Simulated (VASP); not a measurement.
# GdCo3B2 (P6/mmm) in VASP: single point with r2SCAN

Aim: the single point of GdCo3B2 with r2SCAN.

Everything below comes from runs of VASP 6.6.1. Logs are shortened: lines on timing, memory, paths and dates and some standing lists are left out, and cuts for length are marked.

### 1 The cell of the first run

The structure is hexagonal, space group P6/mmm (No. 191). Conventional cell: a = 5.060 Å, b = 5.060 Å, c = 2.917 Å, α = 90.00°, β = 90.00°, γ = 120.00°. Gd (site symmetry 6/mmm) has 2 Gd at 2.92 Å and 12 Co at 2.92 Å and 6 B at 2.92 Å within 3.8 Å. Co (site symmetry mmm) has 4 B at 2.06 Å and 4 Co at 2.53 Å within 2.7 Å. B (site symmetry -6m2) has 6 Co at 2.06 Å within 2.7 Å.

### 2 Single point, r2SCAN, collinear spin, ferromagnetic start

POSCAR

```
GdCo3B2
1.0
    5.0595410039      0.0000000029      0.0000000000
   -2.5297705044      4.3816910394      0.0000000000
    0.0000000000      0.0000000000      2.9168404296
Gd Co B
1 3 2
Direct
    0.0000000000      0.0000000000      0.0000000000
    0.5000000000      0.0000000000      0.5000000000
    0.5000000000      0.5000000000      0.5000000000
    0.0000000000      0.5000000000      0.5000000000
    0.3333333333      0.6666666667      0.0000000000
    0.6666666667      0.3333333333      0.0000000000
```

INCAR.step1

```
SYSTEM = GdCo3B2
PREC = Accurate
ENCUT = 800
ISMEAR = 0
SIGMA = 0.1
LREAL = .FALSE.
LASPH = .TRUE.
NELM = 200
ISPIN = 2
MAGMOM = 7.67 0.33 0.33 0.33 0 0
LMAXMIX = 6
NBANDS = 38
GGA = PE
ALGO = Normal
EDIFF = 1E-5
LWAVE = .TRUE.
LCHARG = .FALSE.
GGA_COMPAT = .FALSE.
```

INCAR.step2

```
SYSTEM = GdCo3B2
PREC = Accurate
ENCUT = 800
EDIFF = 1E-6
ISMEAR = 0
SIGMA = 0.1
LREAL = .FALSE.
LASPH = .TRUE.
NELM = 200
ALGO = Normal
ISIF = 2
LWAVE = .FALSE.
LCHARG = .FALSE.
ISPIN = 2
MAGMOM = 7.67 0.33 0.33 0.33 0 0
LORBIT = 11
LMAXMIX = 6
METAGGA = R2SCAN
LMIXTAU = .TRUE.
NBANDS = 38
ISTART = 1
GGA_COMPAT = .FALSE.
```

KPOINTS

```
regular mesh
0
G
  6 6 6
  0 0 0
```

Potentials or basis: VASP PAW PBE potentials, release 64 (Gd, Co, B).

Launch:

```
cat potpaw_PBE.64/Gd/POTCAR potpaw_PBE.64/Co/POTCAR potpaw_PBE.64/B/POTCAR > POTCAR
cp INCAR.step1 INCAR
mpirun -np 1 vasp_std > vasp.out
cp INCAR.step2 INCAR
mpirun -np 1 vasp_std > vasp.out
```

OUTCAR:

```text
SYSTEM = GdCo3B2
   PREC = Accurate
   ENCUT = 800
   EDIFF = 1E-6
   ISMEAR = 0
   LREAL = .FALSE.
   LASPH = .TRUE.
   NELM = 200
   ISIF = 2
   ISPIN = 2
   LORBIT = 11
   METAGGA = R2SCAN
   ISTART = 1

 ion  position               nearest neighbor table
   1  0.000  0.000  0.000-   4 2.92   4 2.92   4 2.92   4 2.92   2 2.92   2 2.92   2 2.92   2 2.92
                             3 2.92   3 2.92   3 2.92   3 2.92
   2  0.500  0.000  0.500-   5 2.06   6 2.06   5 2.06   6 2.06   3 2.53   3 2.53   4 2.53   4 2.53
                             1 2.92   1 2.92   1 2.92   1 2.92
   3  0.500  0.500  0.500-   5 2.06   6 2.06   5 2.06   6 2.06   2 2.53   2 2.53   4 2.53   4 2.53
                             1 2.92   1 2.92   1 2.92   1 2.92
   4  0.000  0.500  0.500-   5 2.06   6 2.06   5 2.06   6 2.06   3 2.53   3 2.53   2 2.53   2 2.53
                             1 2.92   1 2.92   1 2.92   1 2.92
   5  0.333  0.667  0.000-   2 2.06   2 2.06   4 2.06   4 2.06   3 2.06   3 2.06
   6  0.667  0.333  0.000-   2 2.06   2 2.06   4 2.06   4 2.06   3 2.06   3 2.06

  LATTYP: Found a hexagonal cell.
 ALAT       =     5.0595410039
 C/A-ratio  =     0.5765029728

  Lattice vectors:

 A1 = (   5.0595410039,   0.0000000029,   0.0000000000)
 A2 = (  -2.5297705044,   4.3816910394,   0.0000000000)
 A3 = (   0.0000000000,   0.0000000000,   2.9168404296)

Analysis of symmetry for initial positions (statically):
=====================================================================
 Subroutine PRICEL returns:
 Original cell was already a primitive cell.

 Routine SETGRP: Setting up the symmetry group for a
 hexagonal supercell.

 Subroutine GETGRP returns: Found 24 space group operations
 (whereof 24 operations were pure point group operations)
 out of a pool of 24 trial point group operations.

The static configuration has the point symmetry D_6h.

Analysis of symmetry for dynamics (positions and initial velocities):
=====================================================================
 Subroutine PRICEL returns:
 Original cell was already a primitive cell.

 Routine SETGRP: Setting up the symmetry group for a
 hexagonal supercell.

 Subroutine GETGRP returns: Found 24 space group operations
 (whereof 24 operations were pure point group operations)
 out of a pool of 24 trial point group operations.

The dynamic configuration has the point symmetry D_6h.

Analysis of structural, dynamic, and magnetic symmetry:
=====================================================================
 Subroutine PRICEL returns:
 Original cell was already a primitive cell.

 Routine SETGRP: Setting up the symmetry group for a
 hexagonal supercell.

 Subroutine GETGRP returns: Found 24 space group operations
 (whereof 24 operations were pure point group operations)
 out of a pool of 24 trial point group operations.

The overall configuration has the point symmetry D_6h.

 Subroutine INISYM returns: Found 24 space group operations
 (whereof 24 operations are pure point group operations),
 and found     1 'primitive' translations

----------------------------------------------------------------------------------------

                                     Primitive cell

  volume of cell :      64.6644

  direct lattice vectors                    reciprocal lattice vectors
     5.059541004  0.000000003  0.000000000     0.197646387  0.114111195  0.000000000
    -2.529770504  4.381691039  0.000000000    -0.000000000  0.228222390  0.000000000
     0.000000000  0.000000000  2.916840430     0.000000000  0.000000000  0.342836718

  length of vectors
     5.059541004  5.059541004  2.916840430     0.228222390  0.228222390  0.342836718

  position of ions in fractional coordinates (direct lattice)
     0.000000000  0.000000000  0.000000000
     0.500000000  0.000000000  0.500000000
     0.500000000  0.500000000  0.500000000
     0.000000000  0.500000000  0.500000000
     0.333333333  0.666666667  0.000000000
     0.666666667  0.333333333  0.000000000

  ion indices of the primitive-cell ions
   primitive index   ion index
                 1           1
                 2           2
                 3           3
                 4           4
                 5           5
                 6           6

----------------------------------------------------------------------------------------

 KPOINTS: regular mesh

Automatic generation of k-mesh.
 Grid dimensions read from file:
 generate k-points for:    6    6    6

 Generating k-lattice:

  Cartesian coordinates                     Fractional coordinates (reciprocal lattice)
     0.032941065  0.019018532  0.000000000     0.166666667  0.000000000  0.000000000
    -0.000000000  0.038037065  0.000000000     0.000000000  0.166666667  0.000000000
     0.000000000  0.000000000  0.057139453     0.000000000  0.000000000  0.166666667

  Length of vectors
     0.038037065  0.038037065  0.057139453

  Shift w.r.t. Gamma in fractional coordinates (k-lattice)
     0.000000000  0.000000000  0.000000000

 Subroutine IBZKPT returns following result:
 ===========================================

 Found     28 irreducible k-points:

 Following reciprocal coordinates:
            Coordinates               Weight
  0.000000  0.000000  0.000000      1.000000
  0.166667  0.000000  0.000000      6.000000
  0.333333  0.000000  0.000000      6.000000
  0.500000  0.000000  0.000000      3.000000
  0.166667  0.166667  0.000000      6.000000
  0.333333  0.166667  0.000000     12.000000
[... 16 lines left out ...]
  0.166667  0.000000  0.500000      6.000000
  0.333333  0.000000  0.500000      6.000000
 [... further k-points ...]
   k-points           NKPTS =     28   k-points in BZ     NKDIM =     28   number of bands    NBANDS=     38
   number of dos      NEDOS =    301   number of ions     NIONS =      6
   total plane-waves  NPLWV =  64512
   dimension x,y,z NGX =    48 NGY =   48 NGZ =   28
   dimension x,y,z NGXF=    96 NGYF=   96 NGZF=   56
   ions per type =               1   3   2
   NGX,Y,Z   is equivalent  to a cutoff of  15.77, 15.77, 15.96 a.u.
   NGXF,Y,Z  is equivalent  to a cutoff of  31.54, 31.54, 31.92 a.u.
 SYSTEM =  GdCo3B2
   PREC   = accura    normal or accurate (medium, high low for compatibility)
   ISTART =      1    job   : 0-new  1-cont  2-samecut
   ICHARG =      0    charge: 1-file 2-atom 10-const
   ISPIN  =      2    spin polarized calculation?
   LNONCOLLINEAR =      F non collinear calculations
   LSORBIT =      F    spin-orbit coupling
   LASPH  =      T    aspherical Exc in radial PAW
   ENCUT  =  800.0 eV  58.80 Ry    7.67 a.u.  11.67 11.67  6.73*2*pi/ulx,y,z
   NELM   =    200;   NELMIN=  2; NELMDL=  0     # of ELM steps
   EDIFF  = 0.1E-05   stopping-criterion for ELM
   LREAL  =      F    real-space projection
   EDIFFG = 0.1E-04   stopping-criterion for IOM
   NSW    =      0    number of steps for IOM
   IBRION =     -1    ionic relax: 0-MD 1-quasi-New 2-CG
   NFREE  =      0    steps in history (QN), initial steepest desc. (CG)
   ISIF   =      2    stress and relaxation
   ISYM   =      2    0-nonsym 1-usesym 2-fastsym
   POTIM  = 0.5000    time-step for ionic-motion
   TEBEG  =    0.0;   TEEND  =   0.0 temperature during run
   PSTRESS=    0.0 pullay stress
   NELECT =      51.0000    total number of electrons
   NUPDOWN=      -1.0000    fix difference up-down
   EMIN   =  10.00;   EMAX   =-10.00  energy-range for DOS
   EFERMI =   0.00;   METHOD = LEGACY
   ISMEAR =     0;   SIGMA  =   0.10  broadening in eV -4-tet -1-fermi 0-gaus
   EFERMI_NEDOS =   21; number of points for ismear=-14 and -15
   IALGO  =     38    algorithm
   IMIX   =      4    mixing-type and parameters
     AMIX     =   0.40;   BMIX     =  1.00
     AMIX_MAG =   1.60;   BMIX_MAG =  1.00
  volume/ion in A,a.u.               =      10.78        72.73
  Fermi-wavevector in a.u.,A,eV,Ry     =   1.512550  2.858305 31.127506  2.287807
  Thomas-Fermi vector in A             =   2.622459
   LORBIT       =     11    0 simple, 1 ext, 2 COOP (PROOUT), +10 PAW based schemes
   METAGGA = R2SCAN    functional components
   LHFCALC =     F    Hartree Fock is set to
   AEXX    =    0.0000 exact exchange contribution
   IVDW    =     0    specifies the selected vdW correction
   LEPSILON=     F    determine dielectric tensor
   LRPA    =     F    only Hartree local field effects (RPA)
 spin polarized calculation
 Gauss-broadening in eV      SIGMA  =   0.10
  energy-cutoff  :      800.00
  volume of cell :       64.66
 maximum number of plane-waves:      3352
 NGX is ok and might be reduce to    48
   NGX = 23   NGY = 23   NGZ = 13

 number of electron      50.9999997 magnetization       6.2195364

 Free energy of the ion-electron system (eV)
  ---------------------------------------------------
  ext. energy  EPLUGINS =         0.00000000
  ---------------------------------------------------
  free energy    TOTEN  =       -97.72929870 eV

  energy without entropy =      -97.72023346  energy(sigma->0) =      -97.72476608

 E-fermi :   8.3246     XC(G=0): -14.0432

 val. band max:        8.3173103200   @ k =   0.1667   0.1667   0.3333
 cond. band min:       8.3515248203   @ k =   0.3333   0.3333   0.5000
 fundamental gap:      0.0342145003
 Fermi energy:         8.3246142461

 spin component 1

 k-point     1 :       0.0000    0.0000    0.0000
  band No.  band energies     occupation
      1     -37.9782      1.00000
      2     -14.7352      1.00000
      3     -14.7352      1.00000
      4     -13.8463      1.00000
      5      -3.4265      1.00000
      6       1.3690      1.00000
[... 29 lines left out ...]
     36      14.9423      0.00000
     37      15.7191      0.00000
[... 918 lines left out ...]
     36      13.2113      0.00000
     37      14.2700      0.00000

 [... further k-points ...]

 spin component 2

 k-point     1 :       0.0000    0.0000    0.0000
  band No.  band energies     occupation
      1     -34.2141      1.00000
      2     -12.1801      1.00000
      3     -12.1801      1.00000
      4     -11.0851      1.00000
      5      -3.2755      1.00000
      6       1.4664      1.00000
[... 29 lines left out ...]
     36      16.3685      0.00000
     37      16.9282      0.00000
[... 918 lines left out ...]
     36      13.4574      0.00000
     37      14.8931      0.00000

 [... further k-points ...]

 [bands above 37 left out]

------------------------ aborting loop because EDIFF is reached ----------------------------------------

  FORCE on cell =-STRESS in cart. coord.  units (eV):
  Direction    XX          YY          ZZ          XY          YZ          ZX
  --------------------------------------------------------------------------------------
  -------------------------------------------------------------------------------------
  Total        0.2607346      0.2607346      0.5223110      0.0000000      0.0000000      0.0000000
  in kB        6.4601657      6.4601657     12.9411897      0.0000000      0.0000000      0.0000000
  external PRESSURE =       8.6205070 kB  Pullay stress =       0.0000000 kB

 VOLUME and BASIS-vectors are now :
 -----------------------------------------------------------------------------
  energy-cutoff  :      800.00
  volume of cell :       64.66
      direct lattice vectors                 reciprocal lattice vectors
     5.059541004  0.000000003  0.000000000     0.197646387  0.114111195  0.000000000
    -2.529770504  4.381691039  0.000000000    -0.000000000  0.228222390  0.000000000
     0.000000000  0.000000000  2.916840430     0.000000000  0.000000000  0.342836718

 POSITION                                       TOTAL-FORCE (eV/Angst)
 -----------------------------------------------------------------------------------
      0.00000      0.00000      0.00000         0.000000     -0.000000      0.000000
      2.52977      0.00000      1.45842         0.000000     -0.000000      0.000000
      1.26489      2.19085      1.45842         0.000000     -0.000000      0.000000
     -1.26489      2.19085      1.45842         0.000000     -0.000000      0.000000
     -0.00000      2.92113      0.00000         0.000000      0.000000      0.000000
      2.52977      1.46056      0.00000        -0.000000     -0.000000      0.000000
 -----------------------------------------------------------------------------------
    total drift:                                0.000000      0.000000     -0.000000

  FREE ENERGIE OF THE ION-ELECTRON SYSTEM (eV)
  ---------------------------------------------------
  free  energy   TOTEN  =       -97.7292986997 eV

  energy  without entropy=      -97.7202334614  energy(sigma->0) =      -97.72476608

 total charge

# of ion       s       p       d       f       tot
--------------------------------------------------
    1        2.061   5.661   0.652   6.984  15.358
    2        0.518   0.674   7.436   0.000   8.628
    3        0.518   0.674   7.436   0.000   8.628
    4        0.518   0.674   7.436   0.000   8.628
    5        0.730   1.094   0.000   0.000   1.824
    6        0.730   1.094   0.000   0.000   1.824
--------------------------------------------------
tot          5.075   9.871  22.960   6.984  44.890

 magnetization (x)

# of ion       s       p       d       f       tot
--------------------------------------------------
    1        0.003  -0.109   0.160   6.837   6.890
    2       -0.010   0.020  -0.424   0.000  -0.414
    3       -0.010   0.020  -0.424   0.000  -0.414
    4       -0.010   0.020  -0.424   0.000  -0.414
    5       -0.002   0.012   0.000   0.000   0.011
    6       -0.002   0.012   0.000   0.000   0.011
--------------------------------------------------
tot         -0.030  -0.025  -1.111   6.837   5.671
```

It took 63 min on 1 thread of Intel Xeon 8259CL, shared host; peak memory 0.48 GiB.

What came out:

| Item | Value |
| --- | --- |
| Free energy | -97.7293 eV |
| Pressure | 0.9 GPa |
| Net moment | 6.22 μB per cell |
| Site moments | Gd +6.89; Co -0.41; B +0.01 μB |
| Valence electrons inside the program's atomic spheres | Gd 15.36; Co 8.63; B 1.82 |

Caveat: the PAW data sets were made with another functional, which shifts forces and pressure a little; spin-orbit coupling is left out, which moves the levels of the heavy elements; semilocal functionals describe open f shells poorly, which spoils levels, moments and volumes.
